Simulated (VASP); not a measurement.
# ScF3 (Pm-3m) in VASP: a series of runs

The runs below take ScF3 through single point, relaxation of cell and atoms, with PBE, PBE+D3, PBE+D3(BJ).

Everything below comes from runs of VASP 6.6.1. Logs are shortened: lines on timing, memory, paths and dates and some standing lists are left out, and cuts for length are marked.

## 1. Starting point

It takes space group Pm-3m (No. 221, cubic). The conventional cell has a = 4.012 Å, b = 4.012 Å, c = 4.012 Å, α = 90.00°, β = 90.00°, γ = 90.00°. Sc (site symmetry m-3m) has 6 F at 2.01 Å as nearest neighbours. F (site symmetry 4/mmm) is surrounded by 2 Sc at 2.01 Å.

## 2. Single point, PBE

INCAR reads:

```
  PREC = Accurate
  ENCUT = 520
  EDIFF = 1E-6
  ISMEAR = 0
  SIGMA = 0.019000000000000003
  LREAL = False
  LASPH = True
  NELM = 60
  ALGO = Fast
  ISIF = 2
  LWAVE = False
  LCHARG = False
  GGA = PE
  NBANDS = 24
```

KPOINTS reads:

```
Automatic mesh
0
Gamma
  7 7 7
```

POSCAR reads:

```
ScF3
1.0
    4.0124500000      0.0000000000      0.0000000000
    0.0000000000      4.0124500000      0.0000000000
    0.0000000000      0.0000000000      4.0124500000
Sc F
1 3
Direct
    0.0000000000      0.0000000000      0.0000000000
    0.0000000000      0.0000000000      0.5000000000
    0.0000000000      0.5000000000      0.0000000000
    0.5000000000      0.0000000000      0.0000000000
```

Potentials or basis: VASP PAW PBE potentials, release 64 (Sc_sv, F).

Started as:

```sh
cat potpaw_PBE.64/Sc_sv/POTCAR potpaw_PBE.64/F/POTCAR > POTCAR
mpirun -np 1 vasp_std > vasp.out
```

OUTCAR:

```text
PREC = Accurate
   ENCUT = 520
   EDIFF = 1E-6
   ISMEAR = 0
   LREAL = False
   LASPH = True
   NELM = 60
   ISIF = 2
   GGA = PE

 ion  position               nearest neighbor table
   1  0.000  0.000  0.000-   2 2.01   3 2.01   4 2.01   2 2.01   3 2.01   4 2.01
   2  0.000  0.000  0.500-   1 2.01   1 2.01
   3  0.000  0.500  0.000-   1 2.01   1 2.01
   4  0.500  0.000  0.000-   1 2.01   1 2.01

  LATTYP: Found a simple cubic cell.
 ALAT       =     4.0124500000

  Lattice vectors:

 A1 = (   4.0124500000,   0.0000000000,   0.0000000000)
 A2 = (   0.0000000000,   4.0124500000,   0.0000000000)
 A3 = (   0.0000000000,   0.0000000000,   4.0124500000)

Analysis of symmetry for initial positions (statically):
=====================================================================
 Subroutine PRICEL returns:
 Original cell was already a primitive cell.

 Routine SETGRP: Setting up the symmetry group for a
 simple cubic supercell.

 Subroutine GETGRP returns: Found 48 space group operations
 (whereof 48 operations were pure point group operations)
 out of a pool of 48 trial point group operations.

The static configuration has the point symmetry O_h .

Analysis of symmetry for dynamics (positions and initial velocities):
=====================================================================
 Subroutine PRICEL returns:
 Original cell was already a primitive cell.

 Routine SETGRP: Setting up the symmetry group for a
 simple cubic supercell.

 Subroutine GETGRP returns: Found 48 space group operations
 (whereof 48 operations were pure point group operations)
 out of a pool of 48 trial point group operations.

The dynamic configuration has the point symmetry O_h .

 Subroutine INISYM returns: Found 48 space group operations
 (whereof 48 operations are pure point group operations),
 and found     1 'primitive' translations

----------------------------------------------------------------------------------------

                                     Primitive cell

  volume of cell :      64.5995

  direct lattice vectors                    reciprocal lattice vectors
     4.012450000  0.000000000  0.000000000     0.249224289  0.000000000  0.000000000
     0.000000000  4.012450000  0.000000000     0.000000000  0.249224289  0.000000000
     0.000000000  0.000000000  4.012450000     0.000000000  0.000000000  0.249224289

  length of vectors
     4.012450000  4.012450000  4.012450000     0.249224289  0.249224289  0.249224289

  position of ions in fractional coordinates (direct lattice)
     0.000000000  0.000000000  0.000000000
     0.000000000  0.000000000  0.500000000
     0.000000000  0.500000000  0.000000000
     0.500000000  0.000000000  0.000000000

  ion indices of the primitive-cell ions
   primitive index   ion index
                 1           1
                 2           2
                 3           3
                 4           4

----------------------------------------------------------------------------------------

 KPOINTS: Automatic mesh

Automatic generation of k-mesh.
 Grid dimensions read from file:
 generate k-points for:    7    7    7

 Generating k-lattice:

  Cartesian coordinates                     Fractional coordinates (reciprocal lattice)
     0.035603470  0.000000000  0.000000000     0.142857143  0.000000000  0.000000000
     0.000000000  0.035603470  0.000000000     0.000000000  0.142857143  0.000000000
     0.000000000  0.000000000  0.035603470     0.000000000  0.000000000  0.142857143

  Length of vectors
     0.035603470  0.035603470  0.035603470

  Shift w.r.t. Gamma in fractional coordinates (k-lattice)
     0.000000000  0.000000000  0.000000000

 Subroutine IBZKPT returns following result:
 ===========================================

 Found     20 irreducible k-points:

 Following reciprocal coordinates:
            Coordinates               Weight
  0.000000  0.000000  0.000000      1.000000
  0.142857  0.000000  0.000000      6.000000
  0.285714  0.000000  0.000000      6.000000
  0.428571  0.000000  0.000000      6.000000
  0.142857  0.142857  0.000000     12.000000
  0.285714  0.142857  0.000000     24.000000
[... 12 lines left out ...]
  0.428571  0.428571  0.285714     24.000000
  0.428571  0.428571  0.428571      8.000000
   k-points           NKPTS =     20   k-points in BZ     NKDIM =     20   number of bands    NBANDS=     24
   number of dos      NEDOS =    301   number of ions     NIONS =      4
   total plane-waves  NPLWV =  27000
   dimension x,y,z NGX =    30 NGY =   30 NGZ =   30
   dimension x,y,z NGXF=    60 NGYF=   60 NGZF=   60
   ions per type =               1   3
   NGX,Y,Z   is equivalent  to a cutoff of  12.43, 12.43, 12.43 a.u.
   NGXF,Y,Z  is equivalent  to a cutoff of  24.86, 24.86, 24.86 a.u.
 SYSTEM =  unknown system
   PREC   = accura    normal or accurate (medium, high low for compatibility)
   ISTART =      0    job   : 0-new  1-cont  2-samecut
   ICHARG =      2    charge: 1-file 2-atom 10-const
   ISPIN  =      1    spin polarized calculation?
   LNONCOLLINEAR =      F non collinear calculations
   LSORBIT =      F    spin-orbit coupling
   LASPH  =      T    aspherical Exc in radial PAW
   ENCUT  =  520.0 eV  38.22 Ry    6.18 a.u.   7.46  7.46  7.46*2*pi/ulx,y,z
   NELM   =     60;   NELMIN=  2; NELMDL= -5     # of ELM steps
   EDIFF  = 0.1E-05   stopping-criterion for ELM
   LREAL  =      F    real-space projection
   EDIFFG = 0.1E-04   stopping-criterion for IOM
   NSW    =      0    number of steps for IOM
   IBRION =     -1    ionic relax: 0-MD 1-quasi-New 2-CG
   NFREE  =      0    steps in history (QN), initial steepest desc. (CG)
   ISIF   =      2    stress and relaxation
   ISYM   =      2    0-nonsym 1-usesym 2-fastsym
   POTIM  = 0.5000    time-step for ionic-motion
   TEBEG  =    0.0;   TEEND  =   0.0 temperature during run
   PSTRESS=    0.0 pullay stress
   NELECT =      32.0000    total number of electrons
   NUPDOWN=      -1.0000    fix difference up-down
   EMIN   =  10.00;   EMAX   =-10.00  energy-range for DOS
   EFERMI =   0.00;   METHOD = LEGACY
   ISMEAR =     0;   SIGMA  =   0.02  broadening in eV -4-tet -1-fermi 0-gaus
   EFERMI_NEDOS =   21; number of points for ismear=-14 and -15
   IALGO  =     68    algorithm
   IMIX   =      4    mixing-type and parameters
     AMIX     =   0.40;   BMIX     =  1.00
     AMIX_MAG =   1.60;   BMIX_MAG =  1.00
  volume/ion in A,a.u.               =      16.15       108.98
  Fermi-wavevector in a.u.,A,eV,Ry     =   1.295334  2.447827 22.829091  1.677891
  Thomas-Fermi vector in A             =   2.426861
   LORBIT       =      0    0 simple, 1 ext, 2 COOP (PROOUT), +10 PAW based schemes
   GGA     = PE    functional components
   LHFCALC =     F    Hartree Fock is set to
   AEXX    =    0.0000 exact exchange contribution
   IVDW    =     0    specifies the selected vdW correction
   LEPSILON=     F    determine dielectric tensor
   LRPA    =     F    only Hartree local field effects (RPA)
 non-spin polarized calculation
 RMM-DIIS sequential band-by-band and
 Gauss-broadening in eV      SIGMA  =   0.02
  energy-cutoff  :      520.00
  volume of cell :       64.60
 maximum number of plane-waves:      1763
 NGX is ok and might be reduce to    30
   NGX = 15   NGY = 15   NGZ = 15

 number of electron      31.9999964 magnetization

 Free energy of the ion-electron system (eV)
  ---------------------------------------------------
  ext. energy  EPLUGINS =         0.00000000
  ---------------------------------------------------
  free energy    TOTEN  =       -27.50812470 eV

  energy without entropy =      -27.50812470  energy(sigma->0) =      -27.50812470

 E-fermi :  -3.3127     XC(G=0):  -8.2009

 val. band max:       -3.5292107041   @ k =   0.4286   0.4286   0.4286
 cond. band min:       2.8216933856   @ k =   0.0000   0.0000   0.0000
 fundamental gap:      6.3509040897
 Fermi energy:        -3.3127038052

 k-point     1 :       0.0000    0.0000    0.0000
  band No.  band energies     occupation
      1     -49.4419      2.00000
      2     -28.1096      2.00000
      3     -28.1096      2.00000
      4     -28.1096      2.00000
      5     -23.5619      2.00000
      6     -23.2974      2.00000
[... 16 lines left out ...]
     23      12.7217      0.00000
     24      12.7241      0.00000

 k-point     2 :       0.1429    0.0000    0.0000
  band No.  band energies     occupation
      1     -49.4410      2.00000
      2     -28.1998      2.00000
      3     -28.1088      2.00000
      4     -28.1088      2.00000
      5     -23.5155      2.00000
      6     -23.2962      2.00000
[... 16 lines left out ...]
     23      11.4428      0.00000
     24      12.9320      0.00000

 k-point     3 :       0.2857    0.0000    0.0000
  band No.  band energies     occupation
      1     -49.4390      2.00000
      2     -28.3856      2.00000
      3     -28.1070      2.00000
      4     -28.1070      2.00000
      5     -23.4803      2.00000
      6     -23.2938      2.00000
[... 16 lines left out ...]
     23       9.8337      0.00000
     24      13.4304      0.00000

 k-point     4 :       0.4286    0.0000    0.0000
  band No.  band energies     occupation
      1     -49.4373      2.00000
      2     -28.5209      2.00000
      3     -28.1056      2.00000
      4     -28.1056      2.00000
      5     -23.4692      2.00000
      6     -23.2921      2.00000
[... 16 lines left out ...]
     23       8.5124      0.00000
     24      13.9006      0.00000

 k-point     5 :       0.1429    0.1429    0.0000
  band No.  band energies     occupation
      1     -49.4401      2.00000
      2     -28.2000      2.00000
      3     -28.1980      2.00000
      4     -28.1080      2.00000
      5     -23.4576      2.00000
      6     -23.2119      2.00000
[... 16 lines left out ...]
     23      11.4525      0.00000
     24      11.8090      0.00000

 k-point     6 :       0.2857    0.1429    0.0000
  band No.  band energies     occupation
      1     -49.4381      2.00000
      2     -28.3846      2.00000
      3     -28.1971      2.00000
      4     -28.1062      2.00000
      5     -23.4212      2.00000
      6     -23.1822      2.00000
[... 16 lines left out ...]
     23       9.9908      0.00000
     24      12.1198      0.00000
[... 271 lines left out ...]
 k-point    17 :       0.2857    0.2857    0.2857
  band No.  band energies     occupation
      1     -49.4331      2.00000
      2     -28.3822      2.00000
      3     -28.3782      2.00000
      4     -28.3782      2.00000
      5     -22.9059      2.00000
      6     -22.8016      2.00000
[... 16 lines left out ...]
     23      10.7729      0.00000
     24      11.0198      0.00000

 k-point    18 :       0.4286    0.2857    0.2857
  band No.  band energies     occupation
      1     -49.4315      2.00000
      2     -28.5144      2.00000
      3     -28.3791      2.00000
      4     -28.3765      2.00000
      5     -22.8704      2.00000
      6     -22.7999      2.00000
[... 16 lines left out ...]
     23       9.6695      0.00000
     24      10.9890      0.00000

 k-point    19 :       0.4286    0.4286    0.2857
  band No.  band energies     occupation
      1     -49.4299      2.00000
      2     -28.5129      2.00000
      3     -28.5124      2.00000
      4     -28.3762      2.00000
      5     -22.8341      2.00000
      6     -22.5460      2.00000
[... 16 lines left out ...]
     23      10.1338      0.00000
     24      10.3282      0.00000

 k-point    20 :       0.4286    0.4286    0.4286
  band No.  band energies     occupation
      1     -49.4282      2.00000
      2     -28.5113      2.00000
      3     -28.5106      2.00000
      4     -28.5106      2.00000
      5     -22.5497      2.00000
      6     -22.5364      2.00000
[... 16 lines left out ...]
     23      10.6454      0.00000
     24      11.3087      0.00000

------------------------ aborting loop because EDIFF is reached ----------------------------------------

  FORCE on cell =-STRESS in cart. coord.  units (eV):
  Direction    XX          YY          ZZ          XY          YZ          ZX
  --------------------------------------------------------------------------------------
  -------------------------------------------------------------------------------------
  Total        1.6889948      1.6889948      1.6889948      0.0000000     -0.0000000     -0.0000000
  in kB       41.8899641     41.8899641     41.8899641      0.0000000     -0.0000000     -0.0000000
  external PRESSURE =      41.8899641 kB  Pullay stress =       0.0000000 kB

 VOLUME and BASIS-vectors are now :
 -----------------------------------------------------------------------------
  energy-cutoff  :      520.00
  volume of cell :       64.60
      direct lattice vectors                 reciprocal lattice vectors
     4.012450000  0.000000000  0.000000000     0.249224289  0.000000000  0.000000000
     0.000000000  4.012450000  0.000000000     0.000000000  0.249224289  0.000000000
     0.000000000  0.000000000  4.012450000     0.000000000  0.000000000  0.249224289

 POSITION                                       TOTAL-FORCE (eV/Angst)
 -----------------------------------------------------------------------------------
      0.00000      0.00000      0.00000         0.000000      0.000000      0.000000
      0.00000      0.00000      2.00623         0.000000      0.000000      0.000000
      0.00000      2.00623      0.00000         0.000000      0.000000      0.000000
      2.00623      0.00000      0.00000         0.000000      0.000000      0.000000
 -----------------------------------------------------------------------------------
    total drift:                                0.000000      0.000000      0.000000

  FREE ENERGIE OF THE ION-ELECTRON SYSTEM (eV)
  ---------------------------------------------------
  free  energy   TOTEN  =       -27.5081247007 eV

  energy  without entropy=      -27.5081247007  energy(sigma->0) =      -27.50812470
```

It took 37 s on 1 thread of Intel Xeon Platinum 8488C (Sapphire Rapids), shared host; peak memory 0.17 GiB.

What came out:

```yaml
Free_energy: -27.5081 eV
Pressure: 4.2 GPa
Band_gap_on_the_k_mesh: 6.35 eV, indirect (least direct gap 6.84 eV)
```

Levels at points of the mesh, in eV from the valence-band top:
```
           k point  band 14  band 15  band 16  band 17  band 18  band 19
(0.00, 0.00, 0.00)    -0.49    -0.49    -0.49     6.35     6.35     6.35
```

Caveat: an odd mesh through Γ misses points on the zone boundary, where band edges often lie. Expect the measured gap to be larger: semilocal functionals such as PBE lack the derivative discontinuity.

## 3. Single point, PBE

INCAR reads:

```
PREC = Accurate ; ENCUT = 520
EDIFF = 1E-6 ; ISMEAR = 0
SIGMA = 0.03 ; LREAL = F
LASPH = T ; NELM = 80
ALGO = Fast ; ISIF = 2
LWAVE = F ; LCHARG = T
GGA = PE ; LELF = T
LVHAR = T ; NBANDS = 24
```

KPOINTS is that of step 2.

POSCAR is that of step 2.

Potentials or basis: VASP PAW PBE potentials, release 64 (Sc_sv, F).

Started as:

```sh
cat potpaw_PBE.64/Sc_sv/POTCAR potpaw_PBE.64/F/POTCAR > POTCAR
mpirun -np 1 vasp_std > vasp.out
```

Wall time 44 s (1 thread of AMD EPYC 7R43 (Zen 3), shared host); peak memory 0.13 GiB.

The run converged. Its results:

| Quantity | Value |
| --- | --- |
| Free energy | -27.5081 eV |
| Pressure | 4.2 GPa |
| Band gap on the k mesh | 6.35 eV, indirect (least direct gap 6.84 eV) |

Levels at points of the mesh, in eV from the valence-band top:
```
           k point  band 12  band 13  band 14  band 15  band 16  band 17  band 18  band 19  band 20  band 21
(0.00, 0.00, 0.00)    -0.54    -0.54    -0.49    -0.49    -0.49     6.35     6.35     6.35     7.93     7.99
```

Caveat: an odd mesh through Γ misses points on the zone boundary, where band edges often lie.

## 4. Single point, PBE

INCAR reads:

```
  ALGO = Normal
  EDIFF = 1E-7
  ENCUT = 520
  GGA = PE
  ISIF = 2
  ISMEAR = 0
  LASPH = True
  LCHARG = False
  LREAL = False
  LWAVE = False
  NBANDS = 24
  NELM = 60
  PREC = Accurate
  SIGMA = 0.028000000000000004
```

KPOINTS reads:

```
k-points
0
Gamma
  7 7 7
```

POSCAR is that of step 3.

Started as:

```sh
cat potpaw_PBE.64/Sc_sv/POTCAR potpaw_PBE.64/F/POTCAR > POTCAR
mpirun -np 1 vasp_std > vasp.out
```

Run time: 38 s. Hardware: 1 thread of Intel Xeon Platinum 8488C (Sapphire Rapids), shared host; peak memory 0.17 GiB.

The run converged. Its results:

```
Free energy            : -27.5081 eV
Pressure               : 4.2 GPa
Band gap on the k mesh : 6.35 eV, indirect (least direct gap 6.84 eV)
```

Levels at points of the mesh, in eV from the valence-band top:
```csv
k point,band 14,band 15,band 16,band 17,band 18,band 19
"(0.00, 0.00, 0.00)",-0.49,-0.49,-0.49,6.35,6.35,6.35
```

Caveat: an odd mesh through Γ misses points on the zone boundary, where band edges often lie.

[end of part 1 of 2]
